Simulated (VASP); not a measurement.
# YNi2B2C (I4/mmm) in VASP: notebook

The runs below take YNi2B2C through single point, with PBEsol.

Program: VASP 6.6.1. These are calculated values, not measurements. Logs are shortened: lines on timing, memory, paths and dates and some standing lists are left out, and cuts for length are marked.

### Step 1. The cell of the first run

Symmetry: I4/mmm, No. 139, tetragonal system. Conventional cell: a = 3.569 Å, b = 3.569 Å, c = 10.540 Å, α = 90.00°, β = 90.00°, γ = 90.00°. Within 3.3 Å of Y (site symmetry 4/mmm) lie 4 C at 2.52 Å and 8 B at 2.94 Å and 8 Ni at 3.18 Å. Within 2.8 Å of Ni (site symmetry -4m2) lie 4 B at 2.11 Å and 4 Ni at 2.52 Å. B (site symmetry 4mm) has 1 C at 1.51 Å within 2.0 Å. Within 2.0 Å of C (site symmetry 4/mmm) lie 2 B at 1.51 Å.

### Step 2. Single point, PBEsol (11.19 Å³/atom)

File INCAR:

```
  PREC = Accurate
  ENCUT = 520
  EDIFF = 1E-6
  ISMEAR = 0
  SIGMA = 0.1
  LREAL = F
  LASPH = T
  NELM = 80
  ALGO = Normal
  ISIF = 2
  LWAVE = F
  LCHARG = T
  GGA = PS
  LELF = T
  LVHAR = T
  NBANDS = 30
```

File KPOINTS:

```
regular mesh
0
Gamma
  14 14 14
```

File POSCAR:

```
YNi2B2C
1.0
   -1.7845241810      1.7845241810      5.2699049070
    1.7845241810     -1.7845241810      5.2699049070
    1.7845241810      1.7845241810     -5.2699049070
Y Ni B C
1 2 2 1
Direct
    0.5000000000      0.5000000000      0.0000000000
    0.7500000000      0.2500000000      0.5000000000
    0.2500000000      0.7500000000      0.5000000000
    0.1431786098      0.1431786098      0.0000000000
    0.8568213902      0.8568213902      0.0000000000
    0.0000000000      0.0000000000      0.0000000000
```

Potentials or basis: VASP PAW PBE potentials, release 64 (Y_sv, Ni, B, C).

Started as:

```
> cat potpaw_PBE.64/Y_sv/POTCAR potpaw_PBE.64/Ni/POTCAR potpaw_PBE.64/B/POTCAR potpaw_PBE.64/C/POTCAR > POTCAR
> mpirun -np 1 vasp_std > vasp.out
```

OUTCAR:

```text
PREC = Accurate
   ENCUT = 520
   EDIFF = 1E-6
   ISMEAR = 0
   LREAL = F
   LASPH = T
   NELM = 80
   ISIF = 2
   GGA = PS

 ion  position               nearest neighbor table
   1  0.500  0.500  0.000-   6 2.52   6 2.52   6 2.52   6 2.52   4 2.94   5 2.94   5 2.94   4 2.94
                             5 2.94   4 2.94   5 2.94   4 2.94   3 3.18   2 3.18   3 3.18   3 3.18
   2  0.750  0.250  0.500-   5 2.11   4 2.11   5 2.11   4 2.11   3 2.52   3 2.52   3 2.52   3 2.52
                             1 3.18   1 3.18   1 3.18   1 3.18
   3  0.250  0.750  0.500-   5 2.11   4 2.11   5 2.11   4 2.11   2 2.52   2 2.52   2 2.52   2 2.52
                             1 3.18   1 3.18   1 3.18   1 3.18
   4  0.143  0.143  0.000-   6 1.51   3 2.11   2 2.11   2 2.11   3 2.11   1 2.94   1 2.94   1 2.94
                             1 2.94
   5  0.857  0.857  0.000-   6 1.51   3 2.11   2 2.11   2 2.11   3 2.11   1 2.94   1 2.94   1 2.94
                             1 2.94
   6  0.000  0.000  0.000-   4 1.51   5 1.51   1 2.52   1 2.52   1 2.52   1 2.52

  LATTYP: Found a body centered tetragonal cell.
 ALAT       =     3.5690483620
 C/A-ratio  =     2.9531148768

  Lattice vectors:

 A1 = (  -1.7845241810,   1.7845241810,   5.2699049070)
 A2 = (   1.7845241810,  -1.7845241810,   5.2699049070)
 A3 = (   1.7845241810,   1.7845241810,  -5.2699049070)

Analysis of symmetry for initial positions (statically):
=====================================================================
 Subroutine PRICEL returns:
 Original cell was already a primitive cell.

 Routine SETGRP: Setting up the symmetry group for a
 body centered tetragonal supercell.

 Subroutine GETGRP returns: Found 16 space group operations
 (whereof 16 operations were pure point group operations)
 out of a pool of 16 trial point group operations.

The static configuration has the point symmetry D_4h.

Analysis of symmetry for dynamics (positions and initial velocities):
=====================================================================
 Subroutine PRICEL returns:
 Original cell was already a primitive cell.

 Routine SETGRP: Setting up the symmetry group for a
 body centered tetragonal supercell.

 Subroutine GETGRP returns: Found 16 space group operations
 (whereof 16 operations were pure point group operations)
 out of a pool of 16 trial point group operations.

The dynamic configuration has the point symmetry D_4h.

 Subroutine INISYM returns: Found 16 space group operations
 (whereof 16 operations are pure point group operations),
 and found     1 'primitive' translations

----------------------------------------------------------------------------------------

                                     Primitive cell

  volume of cell :      67.1286

  direct lattice vectors                    reciprocal lattice vectors
    -1.784524181  1.784524181  5.269904907     0.000000000  0.280186733  0.094878372
     1.784524181 -1.784524181  5.269904907     0.280186733  0.000000000  0.094878372
     1.784524181  1.784524181 -5.269904907     0.280186733  0.280186733  0.000000000

  length of vectors
     5.843025829  5.843025829  5.843025829     0.295814994  0.295814994  0.396243878

  position of ions in fractional coordinates (direct lattice)
     0.500000000  0.500000000  0.000000000
     0.750000000  0.250000000  0.500000000
     0.250000000  0.750000000  0.500000000
     0.143178610  0.143178610  0.000000000
     0.856821390  0.856821390  0.000000000
     0.000000000  0.000000000  0.000000000

  ion indices of the primitive-cell ions
   primitive index   ion index
                 1           1
                 2           2
                 3           3
                 4           4
                 5           5
                 6           6

----------------------------------------------------------------------------------------

 KPOINTS: regular mesh

Automatic generation of k-mesh.
 Grid dimensions read from file:
 generate k-points for:   14   14   14

 Generating k-lattice:

  Cartesian coordinates                     Fractional coordinates (reciprocal lattice)
     0.000000000  0.020013338  0.006777027     0.071428571  0.000000000 -0.000000000
     0.020013338  0.000000000  0.006777027     0.000000000  0.071428571 -0.000000000
     0.020013338  0.020013338  0.000000000     0.000000000  0.000000000  0.071428571

  Length of vectors
     0.021129642  0.021129642  0.028303134

  Shift w.r.t. Gamma in fractional coordinates (k-lattice)
     0.000000000  0.000000000  0.000000000

 Subroutine IBZKPT returns following result:
 ===========================================

 Found    244 irreducible k-points:

 Following reciprocal coordinates:
            Coordinates               Weight
  0.000000  0.000000  0.000000      1.000000
  0.071429  0.000000 -0.000000      8.000000
  0.142857  0.000000 -0.000000      8.000000
  0.214286  0.000000 -0.000000      8.000000
  0.285714 -0.000000  0.000000      8.000000
  0.357143  0.000000  0.000000      8.000000
[... 16 lines left out ...]
  0.214286  0.142857 -0.000000     16.000000
  0.285714  0.142857  0.000000     16.000000
 [... further k-points ...]
   k-points           NKPTS =    244   k-points in BZ     NKDIM =    244   number of bands    NBANDS=     30
   number of dos      NEDOS =    301   number of ions     NIONS =      6
   total plane-waves  NPLWV = 110592
   dimension x,y,z NGX =    48 NGY =   48 NGZ =   48
   dimension x,y,z NGXF=    96 NGYF=   96 NGZF=   96
   ions per type =               1   2   2   1
   NGX,Y,Z   is equivalent  to a cutoff of  13.66, 13.66, 13.66 a.u.
   NGXF,Y,Z  is equivalent  to a cutoff of  27.31, 27.31, 27.31 a.u.
 SYSTEM =  unknown system
   PREC   = accura    normal or accurate (medium, high low for compatibility)
   ISTART =      0    job   : 0-new  1-cont  2-samecut
   ICHARG =      2    charge: 1-file 2-atom 10-const
   ISPIN  =      1    spin polarized calculation?
   LNONCOLLINEAR =      F non collinear calculations
   LSORBIT =      F    spin-orbit coupling
   LASPH  =      T    aspherical Exc in radial PAW
   ENCUT  =  520.0 eV  38.22 Ry    6.18 a.u.  10.86 10.86 10.86*2*pi/ulx,y,z
   NELM   =     80;   NELMIN=  2; NELMDL= -5     # of ELM steps
   EDIFF  = 0.1E-05   stopping-criterion for ELM
   LREAL  =      F    real-space projection
   EDIFFG = 0.1E-04   stopping-criterion for IOM
   NSW    =      0    number of steps for IOM
   IBRION =     -1    ionic relax: 0-MD 1-quasi-New 2-CG
   NFREE  =      0    steps in history (QN), initial steepest desc. (CG)
   ISIF   =      2    stress and relaxation
   ISYM   =      2    0-nonsym 1-usesym 2-fastsym
   POTIM  = 0.5000    time-step for ionic-motion
   TEBEG  =    0.0;   TEEND  =   0.0 temperature during run
   PSTRESS=    0.0 pullay stress
   NELECT =      41.0000    total number of electrons
   NUPDOWN=      -1.0000    fix difference up-down
   EMIN   =  10.00;   EMAX   =-10.00  energy-range for DOS
   EFERMI =   0.00;   METHOD = LEGACY
   ISMEAR =     0;   SIGMA  =   0.10  broadening in eV -4-tet -1-fermi 0-gaus
   EFERMI_NEDOS =   21; number of points for ismear=-14 and -15
   IALGO  =     38    algorithm
   IMIX   =      4    mixing-type and parameters
     AMIX     =   0.40;   BMIX     =  1.00
     AMIX_MAG =   1.60;   BMIX_MAG =  1.00
  volume/ion in A,a.u.               =      11.19        75.50
  Fermi-wavevector in a.u.,A,eV,Ry     =   1.388994  2.624817 26.249763  1.929303
  Thomas-Fermi vector in A             =   2.513067
   LORBIT       =      0    0 simple, 1 ext, 2 COOP (PROOUT), +10 PAW based schemes
   GGA     = PS    functional components
   LHFCALC =     F    Hartree Fock is set to
   AEXX    =    0.0000 exact exchange contribution
   IVDW    =     0    specifies the selected vdW correction
   LEPSILON=     F    determine dielectric tensor
   LRPA    =     F    only Hartree local field effects (RPA)
 non-spin polarized calculation
 Gauss-broadening in eV      SIGMA  =   0.10
  energy-cutoff  :      520.00
  volume of cell :       67.13
 maximum number of plane-waves:      1835
 NGX is ok and might be reduce to    48
   NGX = 21   NGY = 21   NGZ = 21

 number of electron      40.9999993 magnetization

 Free energy of the ion-electron system (eV)
  ---------------------------------------------------
  ext. energy  EPLUGINS =         0.00000000
  ---------------------------------------------------
  free energy    TOTEN  =       -46.03936392 eV

  energy without entropy =      -46.02146530  energy(sigma->0) =      -46.03041461

 E-fermi :   6.8177     XC(G=0): -12.0652

 val. band max:        6.8170061357   @ k =  -0.2143  -0.2143   0.1429
 cond. band min:       6.8200225577   @ k =  -0.2143  -0.4286   0.1429
 fundamental gap:      0.0030164220
 Fermi energy:         6.8176981463

 k-point     1 :       0.0000    0.0000    0.0000
  band No.  band energies     occupation
      1     -35.3646      2.00000
      2     -15.4488      2.00000
      3     -15.3276      2.00000
      4     -15.3276      2.00000
      5      -6.6091      2.00000
      6      -1.7701      2.00000
[... 22 lines left out ...]
     29      13.0430      0.00000
     30      13.4433      0.00000

 k-point     2 :       0.0714    0.0000   -0.0000
  band No.  band energies     occupation
      1     -35.3632      2.00000
      2     -15.4463      2.00000
      3     -15.3533      2.00000
      4     -15.3244      2.00000
      5      -6.5529      2.00000
      6      -1.9115      2.00000
[... 22 lines left out ...]
     29      13.2923      0.00000
     30      13.4188      0.00000

 k-point     3 :       0.1429    0.0000   -0.0000
  band No.  band energies     occupation
      1     -35.3593      2.00000
      2     -15.4391      2.00000
      3     -15.4244      2.00000
      4     -15.3155      2.00000
      5      -6.3927      2.00000
      6      -2.0290      2.00000
[... 682 lines left out ...]
     29      12.9805      0.00000
     30      14.1488      0.00000

 k-point    24 :       0.2857    0.1429    0.0000
  band No.  band energies     occupation
      1     -35.3422      2.00000
      2     -15.6119      2.00000
      3     -15.4092      2.00000
      4     -15.3726      2.00000
      5      -5.8057      2.00000
      6      -2.2892      2.00000
[... 22 lines left out ...]
     29      13.0223      0.00000
     30      14.4635      0.00000

 [... further k-points ...]

------------------------ aborting loop because EDIFF is reached ----------------------------------------

  FORCE on cell =-STRESS in cart. coord.  units (eV):
  Direction    XX          YY          ZZ          XY          YZ          ZX
  --------------------------------------------------------------------------------------
  -------------------------------------------------------------------------------------
  Total       -4.1871583     -4.1871583     -4.2259945      0.0000000      0.0000000      0.0000000
  in kB      -99.9360822    -99.9360822   -100.8629957      0.0000000      0.0000000      0.0000000
  external PRESSURE =    -100.2450534 kB  Pullay stress =       0.0000000 kB

 VOLUME and BASIS-vectors are now :
 -----------------------------------------------------------------------------
  energy-cutoff  :      520.00
  volume of cell :       67.13
      direct lattice vectors                 reciprocal lattice vectors
    -1.784524181  1.784524181  5.269904907     0.000000000  0.280186733  0.094878372
     1.784524181 -1.784524181  5.269904907     0.280186733  0.000000000  0.094878372
     1.784524181  1.784524181 -5.269904907     0.280186733  0.280186733  0.000000000

 POSITION                                       TOTAL-FORCE (eV/Angst)
 -----------------------------------------------------------------------------------
      0.00000      0.00000      5.26990         0.000000      0.000000     -0.000000
      0.00000      1.78452      2.63495         0.000000      0.000000     -0.000000
      1.78452      0.00000      2.63495         0.000000      0.000000     -0.000000
      0.00000      0.00000      1.50908        -0.000000     -0.000000      0.026762
      0.00000      0.00000      9.03073        -0.000000     -0.000000     -0.026762
      0.00000      0.00000      0.00000         0.000000      0.000000     -0.000000
 -----------------------------------------------------------------------------------
    total drift:                                0.000000     -0.000000      0.000000

  FREE ENERGIE OF THE ION-ELECTRON SYSTEM (eV)
  ---------------------------------------------------
  free  energy   TOTEN  =       -46.0393639152 eV

  energy  without entropy=      -46.0214653026  energy(sigma->0) =      -46.03041461
```

It took 11 min on 1 thread of Intel Xeon 6975P-C (Granite Rapids), shared host; peak memory 0.75 GiB.

What came out:

```yaml
Free_energy: -46.0394 eV
Pressure: -10.0 GPa
Largest_force: 0.027 eV/Å
Band_gap_on_the_k_mesh: zero (an odd number of electrons rules out a gap without spin polarisation)
```

Forces on the atoms (eV/Å):
```
Y    0.000  0.000  0.000
Ni   0.000  0.000  0.000
Ni   0.000  0.000  0.000
B    0.000  0.000  0.027
B    0.000  0.000 -0.027
C    0.000  0.000  0.000
```

Caveat: the cell stands under tension; the PAW data sets were made with another functional, which shifts forces and pressure a little. Spin polarisation is off, so any magnetic state and its effect on volume and gap are missing.

### Step 3. Single point, PBEsol (11.61 Å³/atom)

This run uses another cell than the first one, of 11.61 Å³/atom.

File INCAR:

```
SYSTEM = YNi2B2C
  PREC = Accurate
  ENCUT = 520
  EDIFF = 1E-6
  ISMEAR = 0
  SIGMA = 0.1
  LREAL = .False.
  LASPH = .True.
  NELM = 100
  ALGO = Normal
  ISIF = 2
  LWAVE = .False.
  LCHARG = .False.
  GGA = PS
  NBANDS = 30
```

File KPOINTS:

```
Automatic mesh
0
Gamma
  14 14 14
  0 0 0
```

File POSCAR:

```
YNi2B2C
1.0
   -1.8066205723      1.8066205723      5.3358126255
    1.8066205723     -1.8066205723      5.3358126255
    1.8066205723      1.8066205723     -5.3358126255
Y Ni B C
1 2 2 1
Direct
    0.5000000000      0.5000000000      0.0000000000
    0.7500000000      0.2500000000      0.5000000000
    0.2500000000      0.7500000000      0.5000000000
    0.1422662395      0.1422662395      0.0000000000
    0.8577337605      0.8577337605      0.0000000000
    0.0000000000      0.0000000000      0.0000000000
```

Potentials or basis: VASP PAW PBE potentials, release 64 (Y_sv, Ni, B, C).

Started as:

```
> cat potpaw_PBE.64/Y_sv/POTCAR potpaw_PBE.64/Ni/POTCAR potpaw_PBE.64/B/POTCAR potpaw_PBE.64/C/POTCAR > POTCAR
> mpirun -np 1 vasp_std > vasp.out
```

Wall time 10 min (1 thread of Intel Xeon 6975P-C (Granite Rapids), shared host); peak memory 0.77 GiB.

It converged, with:

- Free energy: -45.8365 eV
- Pressure: -15.2 GPa
- Largest force: 0.025 eV/Å
- Band gap on the k mesh: zero (an odd number of electrons rules out a gap without spin polarisation)

Forces on the atoms (eV/Å):
```
Y    0.000  0.000  0.000
Ni   0.000  0.000  0.000
Ni   0.000  0.000  0.000
B    0.000  0.000  0.025
B    0.000  0.000 -0.025
C    0.000  0.000  0.000
```

Levels at points of the mesh, in eV from the Fermi level:
```tsv
k point	band 16	band 17	band 18	band 19	band 20	band 21	band 22	band 23	band 24	band 25
(0.00, 0.00, 0.00)	-1.15	-1.15	-1.06	-0.62	-0.62	-0.50	-0.38	0.20	3.58	3.66
(0.50, 0.00, 0.00)	-2.14	-1.91	-1.89	-1.86	-1.58	0.71	1.38	2.56	3.23	3.70
(0.50, 0.50, 0.00)	-2.26	-1.82	-1.50	-1.36	-1.35	-0.95	-0.02	1.59	3.36	3.66
(0.50, 0.50, 0.50)	-1.78	-1.25	-1.25	-1.06	-0.50	0.35	2.31	2.31	2.38	2.38
```

Caveat: the cell stands under tension; the PAW data sets were made with another functional, which shifts forces and pressure a little.
